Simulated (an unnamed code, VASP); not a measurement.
# K2Hg6S7 (P-42_1m): VASP beside the unnamed code, part 2 of 2

Wanted: the spread between two codes on one cell, functional and k mesh. The structure shown is the start of the unnamed-code relaxation below; VASP solves that cell, so the two are compared at the walk's first step.

VASP 6.6.1 and the unnamed code.

So far: The starting structure; the unnamed code: relaxation, PBE.

### 3. VASP: single point, PBE, start cell

Level of this step: PBE; plane waves and PAW (K_sv, Hg, S) (VASP).

The same cell, functional, mesh and smearing now go to VASP, with its own data sets.

Lines of VASP's logs that name or quote its potential files are left out.

INCAR reads:

```
SYSTEM = K2Hg6S7
PREC = Accurate
ENCUT = 400
EDIFF = 1E-06
NELM = 120
ISMEAR = -1
SIGMA = 0.01
LREAL = .FALSE.
ALGO = Normal
GGA = PE
NBANDS = 156
LORBIT = 11
LWAVE = .FALSE.
LCHARG = .FALSE.
ISIF = 2
LASPH = .TRUE.
GGA_COMPAT = .FALSE.
EFERMI = MIDGAP
KPAR = 4
```

POSCAR reads:

```
K2Hg6S7
1.0
   13.9602970000      0.0000000000      0.0000000000
    0.0000000000     13.9602970000      0.0000000000
    0.0000000000      0.0000000000      4.1124590000
K Hg S
4 12 14
Direct
    0.8285735611      0.6714264747      0.7347312156
    0.1714264389      0.3285735970      0.7347312156
    0.6714264747      0.1714264389      0.2652687844
    0.3285735970      0.8285735611      0.2652687844
    0.4021764007      0.0978235635      0.7767527895
    0.5978235993      0.9021764365      0.7767527895
    0.0978235635      0.5978235993      0.2232472105
    0.9021764365      0.4021764007      0.2232472105
    0.3409787772      0.5676412902      0.7380907627
    0.6590212228      0.4323587098      0.7380907627
    0.5676412902      0.6590212228      0.2619092373
    0.8409788130      0.9323587457      0.2619092373
    0.4323587098      0.3409787772      0.2619092373
    0.1590211870      0.0676412543      0.2619092373
    0.0676412543      0.8409788130      0.7380907627
    0.9323587457      0.1590211870      0.7380907627
    0.4640985074      0.6970917596      0.7529298164
    0.5359014926      0.3029083121      0.7529298164
    0.6970917596      0.5359014926      0.2470701836
    0.9640985432      0.8029082762      0.2470701836
    0.3029083121      0.4640985074      0.2470701836
    0.0359014568      0.1970917238      0.2470701836
    0.1970917238      0.9640985432      0.7529298164
    0.8029082762      0.0359014568      0.7529298164
    0.3138359449      0.1861640193      0.1667744286
    0.6861640551      0.8138359807      0.1667744286
    0.1861640193      0.6861640551      0.8332255714
    0.8138359807      0.3138359449      0.8332255714
    0.0000000000      0.5000000358      0.5637967455
    0.5000000358      0.0000000000      0.4362032545
```

KPOINTS reads:

```
Automatic mesh
0
Gamma
2 2 7
0 0 0
```

Potentials, in the order of the species: K_sv, Hg and S (PBE family, release 64).

On the command line:

```console
$ mpirun -np 4 vasp_std
```

Numbers of over 12 decimals in the logs are rounded to 6 here.

The log of the run:

```text
[banner, memory and clock lines left out]
running    4 mpi-ranks, on    1 nodes
 distrk:  each k-point on    1 cores,    4 groups
 distr:  one band on    1 cores,    1 groups

 POSCAR found type information on POSCAR K HgS
 POSCAR found :  3 types and      30 ions
|                                                                             |
|               ----> ADVICE to this user running VASP <----                  |
|                                                                             |
|     You have a (more or less) 'large supercell' and for larger cells it     |
|     might be more efficient to use real-space projection operators.         |
|     Therefore, try LREAL= Auto in the INCAR file.                           |
|     Mind: For very accurate calculation, you might also keep the            |
|     reciprocal projection scheme (i.e. LREAL=.FALSE.).                      |
|                                                                             |

 LDA part: xc-table for (Slater+PW92), standard interpolation
 POSCAR, INCAR and KPOINTS ok, starting setup
 FFT: planning ... GRIDC
 FFT: planning ... GRID_SOFT
 FFT: planning ... GRID
 WAVECAR not read
 entering main loop
       N       E                     dE             d eps       ncg     rms          rms(c)
DAV:   1     0.179737163777E+04    0.17974E+04   -0.10703E+05  3784   0.125E+03
DAV:   2     0.629842590641E+02   -0.17344E+04   -0.16798E+04  4192   0.349E+02
DAV:   3    -0.801892930579E+02   -0.14317E+03   -0.14166E+03  4536   0.925E+01
DAV:   4    -0.841491077096E+02   -0.39598E+01   -0.39333E+01  4392   0.153E+01
DAV:   5    -0.844398296157E+02   -0.29072E+00   -0.29052E+00  6856   0.293E+00    0.329E+01
DAV:   6    -0.753483155637E+02    0.90915E+01   -0.21668E+01  4928   0.213E+01    0.267E+01
DAV:   7    -0.757409141303E+02   -0.39260E+00   -0.12384E+01  4112   0.728E+00    0.121E+01
DAV:   8    -0.755669493244E+02    0.17396E+00   -0.18411E+00  4432   0.490E+00    0.211E+00
DAV:   9    -0.755542998678E+02    0.12649E-01   -0.23521E-01  4480   0.207E+00    0.643E-01
DAV:  10    -0.755563086798E+02   -0.20088E-02   -0.17167E-02  4656   0.295E-01    0.359E-01
DAV:  11    -0.755565881453E+02   -0.27947E-03   -0.23208E-03  5256   0.123E-01    0.225E-01
DAV:  12    -0.755572948691E+02   -0.70672E-03   -0.80692E-04  3976   0.818E-02    0.735E-02
DAV:  13    -0.755574742926E+02   -0.17942E-03   -0.38281E-04  4328   0.568E-02    0.357E-02
DAV:  14    -0.755574816807E+02   -0.73881E-05   -0.55971E-05  4504   0.256E-02    0.301E-02
DAV:  15    -0.755574866714E+02   -0.49907E-05   -0.11713E-05  3760   0.699E-03    0.113E-02
DAV:  16    -0.755574861000E+02    0.57141E-06   -0.39154E-06  3504   0.814E-03
   1 F= -.75557486E+02 E0= -.75557486E+02  d E =-.133226E-15
```

Hardware: 4 MPI ranks of Intel Xeon Platinum 8559C (Emerald Rapids), shared host.

From OUTCAR (step 3):

```text
ion  position               nearest neighbor table
   1  0.829  0.671  0.735-
   2  0.171  0.329  0.735-
   3  0.671  0.171  0.265-
   4  0.329  0.829  0.265-
   5  0.402  0.098  0.777-  25 2.37  30 2.39  25 3.06  30 3.33   6 3.86
   6  0.598  0.902  0.777-  26 2.37  30 2.39  26 3.06  30 3.33   5 3.86
   7  0.098  0.598  0.223-  27 2.37  29 2.39  27 3.06  29 3.33   8 3.86
   8  0.902  0.402  0.223-  28 2.37  29 2.39  28 3.06  29 3.33   7 3.86
   9  0.341  0.568  0.738-  17 2.49  21 2.54  21 2.60  27 2.75
  10  0.659  0.432  0.738-  18 2.49  19 2.54  19 2.60  28 2.75
  11  0.568  0.659  0.262-  19 2.49  17 2.54  17 2.60  26 2.75
  12  0.841  0.932  0.262-  20 2.49  24 2.54  24 2.60  26 2.75
  13  0.432  0.341  0.262-  21 2.49  18 2.54  18 2.60  25 2.75
  14  0.159  0.068  0.262-  22 2.49  23 2.54  23 2.60  25 2.75
  15  0.068  0.841  0.738-  23 2.49  20 2.54  20 2.60  27 2.75
  16  0.932  0.159  0.738-  24 2.49  22 2.54  22 2.60  28 2.75
  17  0.464  0.697  0.753-   9 2.49  11 2.54  11 2.60
  18  0.536  0.303  0.753-  10 2.49  13 2.54  13 2.60
  19  0.697  0.536  0.247-  11 2.49  10 2.54  10 2.60
  20  0.964  0.803  0.247-  12 2.49  15 2.54  15 2.60
  21  0.303  0.464  0.247-  13 2.49   9 2.54   9 2.60
  22  0.036  0.197  0.247-  14 2.49  16 2.54  16 2.60
  23  0.197  0.964  0.753-  15 2.49  14 2.54  14 2.60
  24  0.803  0.036  0.753-  16 2.49  12 2.54  12 2.60
  25  0.314  0.186  0.167-   5 2.37  13 2.75  14 2.75   5 3.06
  26  0.686  0.814  0.167-   6 2.37  11 2.75  12 2.75   6 3.06
  27  0.186  0.686  0.833-   7 2.37   9 2.75  15 2.75   7 3.06
  28  0.814  0.314  0.833-   8 2.37  10 2.75  16 2.75   8 3.06
  29  0.000  0.500  0.564-   7 2.39   8 2.39   7 3.33   8 3.33
  30  0.500  0.000  0.436-   6 2.39   5 2.39   6 3.33   5 3.33

  LATTYP: Found a simple tetragonal cell.
 ALAT       =    13.9602970000
 C/A-ratio  =     0.2945824863

 Subroutine GETGRP returns: Found  8 space group operations
 (whereof  4 operations were pure point group operations)

The static configuration has the point symmetry S_4 .
 The point group associated with its full space group is D_2d.

 Found     12 irreducible k-points:

   k-points           NKPTS =     12   k-points in BZ     NKDIM =     12   number of bands    NBANDS=    156

   dimension x,y,z NGX =    96 NGY =   96 NGZ =   28
   dimension x,y,z NGXF=   192 NGYF=  192 NGZF=   56

   ENCUT  =  400.0 eV  29.40 Ry    5.42 a.u.  22.77 22.77  6.71*2*pi/ulx,y,z

   NELECT =     264.0000    total number of electrons

 k-points in reciprocal lattice and weights: Automatic mesh
   0.00000000  0.00000000  0.00000000       0.036
   0.50000000  0.00000000  0.00000000       0.071
   0.50000000  0.50000000  0.00000000       0.036
   0.00000000  0.00000000  0.14285714       0.071
   0.50000000  0.00000000  0.14285714       0.143
   0.50000000  0.50000000  0.14285714       0.071
   0.00000000  0.00000000  0.28571429       0.071
   0.50000000  0.00000000  0.28571429       0.143
   0.50000000  0.50000000  0.28571429       0.071
   0.00000000  0.00000000  0.42857143       0.071
   0.50000000  0.00000000  0.42857143       0.143
   0.50000000  0.50000000  0.42857143       0.071

 average (electrostatic) potential at core
       1 -35.4649       2 -35.4649       3 -35.4649       4 -35.4649       5 -41.3282
       6 -41.3282       7 -41.3282       8 -41.3282       9 -41.0955      10 -41.0955
      11 -41.0955      12 -41.0956      13 -41.0955      14 -41.0956      15 -41.0956
      16 -41.0956      17 -89.4894      18 -89.4894      19 -89.4894      20 -89.4894
      21 -89.4894      22 -89.4894      23 -89.4894      24 -89.4894      25 -89.0879
      26 -89.0879      27 -89.0879      28 -89.0879      29 -89.4565      30 -89.4565

 E-fermi :   1.7967

 k-point     1 :       0.0000    0.0000    0.0000
  band No.  band energies     occupation
    ...
    128       1.2677      2.00000
    129       1.2897      2.00000
    130       1.2897      2.00000
    131       1.3559      2.00000
    132       1.4614      2.00000
    133       2.1321      0.00000
    134       3.3010      0.00000
    135       3.3010      0.00000
    136       3.4814      0.00000
    137       3.4824      0.00000
    ...

 k-point     2 :       0.5000    0.0000    0.0000
  band No.  band energies     occupation
    ...
    128       1.2173      2.00000
    129       1.3021      2.00000
    130       1.3021      2.00000
    131       1.4208      2.00000
    132       1.4209      2.00000
    133       2.7835      0.00000
    134       2.7835      0.00000
    135       3.4923      0.00000
    136       3.4923      0.00000
    137       3.5815      0.00000
    ...

 k-point     3 :       0.5000    0.5000    0.0000
  band No.  band energies     occupation
    ...
    128       1.1362      2.00000
    129       1.3274      2.00000
    130       1.3274      2.00000
    131       1.4081      2.00000
    132       1.4081      2.00000
    133       3.0613      0.00000
    134       3.0613      0.00000
    135       3.2378      0.00000
    136       3.2378      0.00000
    137       3.7841      0.00000
    ...

  Total        7.0099347      7.0099347      7.9163414      0.0000000      0.0000000      0.0000000
  in kB       14.0130818     14.0130818     15.8250177      0.0000000      0.0000000      0.0000000
  external PRESSURE =      14.6170604 kB  Pullay stress =       0.0000000 kB

  energy-cutoff  :      400.00
  volume of cell :      801.48
      direct lattice vectors                 reciprocal lattice vectors
    13.960297000  0.000000000  0.000000000     0.071631714  0.000000000  0.000000000
     0.000000000 13.960297000  0.000000000     0.000000000  0.071631714  0.000000000
     0.000000000  0.000000000  4.112459000     0.000000000  0.000000000  0.243163518

 POSITION                                       TOTAL-FORCE (eV/Angst)
 -----------------------------------------------------------------------------------
     11.56713      9.37331      3.02155         0.006127     -0.006127      0.000411
      2.39316      4.58699      3.02155        -0.006127      0.006127      0.000411
      9.37331      2.39316      1.09091        -0.006127     -0.006127     -0.000411
      4.58699     11.56713      1.09091         0.006127      0.006127     -0.000411
      5.61450      1.36565      3.19436         0.006714     -0.006714     -0.029351
      8.34579     12.59465      3.19436        -0.006714      0.006714     -0.029351
      1.36565      8.34579      0.91810        -0.006714     -0.006714      0.029351
     12.59465      5.61450      0.91810         0.006714      0.006714      0.029351
      4.76017      7.92444      3.03537        -0.025179     -0.009213      0.012307
      9.20013      6.03586      3.03537         0.025179      0.009213      0.012307
      7.92444      9.20013      1.07709        -0.009213      0.025179     -0.012307
     11.74031     13.01601      1.07709        -0.025179      0.009213     -0.012307
      6.03586      4.76017      1.07709         0.009213     -0.025179     -0.012307
      2.21998      0.94429      1.07709         0.025179     -0.009213     -0.012307
      0.94429     11.74031      3.03537        -0.009213     -0.025179      0.012307
     13.01601      2.21998      3.03537         0.009213      0.025179      0.012307
      6.47895      9.73161      3.09639        -0.028995      0.090597      0.019183
      7.48134      4.22869      3.09639         0.028995     -0.090597      0.019183
      9.73161      7.48134      1.01607         0.090597      0.028995     -0.019183
     13.45910     11.20884      1.01607        -0.028995     -0.090597     -0.019183
      4.22869      6.47895      1.01607        -0.090597     -0.028995     -0.019183
      0.50119      2.75146      1.01607         0.028995      0.090597     -0.019183
      2.75146     13.45910      3.09639         0.090597     -0.028995      0.019183
     11.20884      0.50119      3.09639        -0.090597      0.028995      0.019183
      4.38124      2.59891      0.68585        -0.066051      0.066051      0.065360
      9.57905     11.36139      0.68585         0.066051     -0.066051      0.065360
      2.59891      9.57905      3.42661         0.066051      0.066051     -0.065360
     11.36139      4.38124      3.42661        -0.066051     -0.066051     -0.065360
      0.00000      6.98015      2.31859         0.000000     -0.000000      0.127279
      6.98015      0.00000      1.79387         0.000000     -0.000000     -0.127279
 -----------------------------------------------------------------------------------
    total drift:                               -0.001334      0.003102     -0.000483

  FREE ENERGIE OF THE ION-ELECTRON SYSTEM (eV)
  ---------------------------------------------------
  free  energy   TOTEN  =       -75.5574861000 eV

  energy  without entropy=      -75.5574861000  energy(sigma->0) =      -75.55748610

 total charge
# of ion       s       p       d       tot
------------------------------------------
    1        1.956   5.573   0.021   7.551
    2        1.956   5.573   0.021   7.551
    3        1.956   5.573   0.021   7.551
    4        1.956   5.573   0.021   7.551
    5        0.793   0.352   9.349  10.493
    6        0.793   0.352   9.349  10.493
    7        0.793   0.352   9.349  10.493
    8        0.793   0.352   9.349  10.493
    9        0.686   0.384   9.396  10.466
   10        0.686   0.384   9.396  10.466
   11        0.686   0.384   9.396  10.466
   12        0.686   0.384   9.396  10.466
   13        0.686   0.384   9.396  10.466
   14        0.686   0.384   9.396  10.466
   15        0.686   0.384   9.396  10.466
   16        0.686   0.384   9.396  10.466
   17        1.343   2.322   0.000   3.665
   18        1.343   2.322   0.000   3.665
   19        1.343   2.322   0.000   3.665
   20        1.343   2.322   0.000   3.665
   21        1.343   2.322   0.000   3.665
   22        1.343   2.322   0.000   3.665
   23        1.343   2.322   0.000   3.665
   24        1.343   2.322   0.000   3.665
   25        1.346   2.333   0.000   3.678
   26        1.346   2.333   0.000   3.678
   27        1.346   2.333   0.000   3.678
   28        1.346   2.333   0.000   3.678
   29        1.347   2.329   0.000   3.676
   30        1.347   2.329   0.000   3.676
--------------------------------------------------
tot         35.307  59.337 112.648 207.293

[... 3 further parts left out ...]
```

The run ends at a pressure of 1.46 GPa, with forces up to 0.13 eV/Å.

### 4. Differences

Known differences besides the potentials themselves: the data sets hold 360 valence electrons in the unnamed code (on its default PAW (the set named soft_2) files) and 264 in VASP; the cutoff is 420 eV in the unnamed code and 400 eV in VASP. Total energies have different zeros and are not compared.

Forces on 7 of the 30 atoms, those with the largest forces and the largest differences (eV/Å; atoms numbered as in POSCAR):

| atom | unnamed code x, y, z | VASP x, y, z |
| --- | --- | --- |
| S18 | 0.024, -0.056, 0.015 | 0.029, -0.091, 0.019 |
| S25 | -0.031, 0.031, 0.022 | -0.066, 0.066, 0.065 |
| S26 | 0.031, -0.031, 0.022 | 0.066, -0.066, 0.065 |
| S27 | 0.031, 0.031, -0.022 | 0.066, 0.066, -0.065 |
| S28 | -0.031, -0.031, -0.022 | -0.066, -0.066, -0.065 |
| S29 | 0.000, 0.000, 0.051 | 0.000, 0.000, 0.127 |
| S30 | 0.000, 0.000, -0.051 | 0.000, 0.000, -0.127 |

The forces differ by 21 meV/Å r.m.s., which is 48.0 % of the r.m.s. force of 0.044 eV/Å (both taken over all components).

### 5. Outcome

```json
{"r.m.s. force difference (single point, PBE, start cell)": "21 meV/Å"}
```

The r.m.s. force difference is 21 meV/Å (single point, PBE, start cell), beyond the 12 meV/Å picked in this series as the mark of a large difference. The data sets hold unlike numbers of valence electrons (360 in the unnamed code and 264 in VASP), so part of the differences may come from the potentials. What causes the difference of the single point, PBE, start cell pair stays open here. How closely two codes agree says nothing of how well the functional describes the real material.

[Lines on the potential files, build, host, timing and source positions are cut from VASP's logs without a mark.]

[Logs are printed without paths, hosts, clocks, repeated set-up lines and the standing remarks that a program may print on its own settings, such as how far it seeks lower states.]

[Hosts, paths, dates, database ids (printed as entryN), source tags and the programs' standing remarks are cut or masked in the printed files.]

[VASP runs that did not converge can be left out without a line of their own.]
